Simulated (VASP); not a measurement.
SbAs:

```
Sb As
1.0
     2.03271    1.17359    3.71659
    -2.03271    1.17359    3.71659
     0.00000   -2.34718    3.71659
Sb As
1 1
Direct
  0.77090 0.77090 0.77090
  0.22910 0.22910 0.22910
```

The cell is a database's computed one.

```yaml
Program: VASP 6.6.1
Task: relaxation of cell and atoms
Functional: PBEsol
Potentials_or_basis: VASP PAW PBE potentials, release 64 (Sb, As)
Cutoff: 600 eV
k_mesh: 8 × 8 × 8
Occupations: fermi-dirac, width 0.05 eV
Spin: no spin polarisation
```

At the start: pressure -1.5 GPa; volume 26.60 Å³/atom.

Problem. Where does the relaxation end?

Solution. Over 9 steps the energy falls by 15.4 meV/atom and the volume is 25.10 Å³/atom (-5.6 %); space group R3m (No. 160, to 0.05 Å).

Step by step:
```
step  energy change (eV)  largest force (eV/Å)  pressure (GPa)  volume (Å³)
   1              0.0000                0.1554           -1.51        53.20
   2             -0.0117                0.3043            0.48        51.28
   3             -0.0117                0.3113            0.57        51.20
   4             -0.0223                0.1713            0.45        50.68
   5             -0.0283                0.0803            0.47        49.52
   6             -0.0290                0.0265            0.42        49.80
   7             -0.0301                0.0580           -0.36        50.37
   8             -0.0301                0.0531           -0.23        50.27
   9             -0.0307                0.0021           -0.06        50.20
```

Final structure:
```
Sb As
1.0
     2.03129    1.17276    3.51244
    -2.03129    1.17276    3.51244
     0.00000   -2.34553    3.51244
Sb As
1 1
Direct
  0.76637 0.76637 0.76637
  0.23363 0.23363 0.23363
```

Caveat: the PAW data sets were made with another functional, which shifts forces and pressure a little.

Time and hardware: the PBEsol cell relaxation behind this (2 atoms in its input) needed 2.3 min (wall time) on one MPI rank of Intel Xeon Platinum 8259CL (Skylake/Cascade Lake). Launch command: `mpirun -np 1 vasp_std > vasp.out`. The host was shared with other jobs.
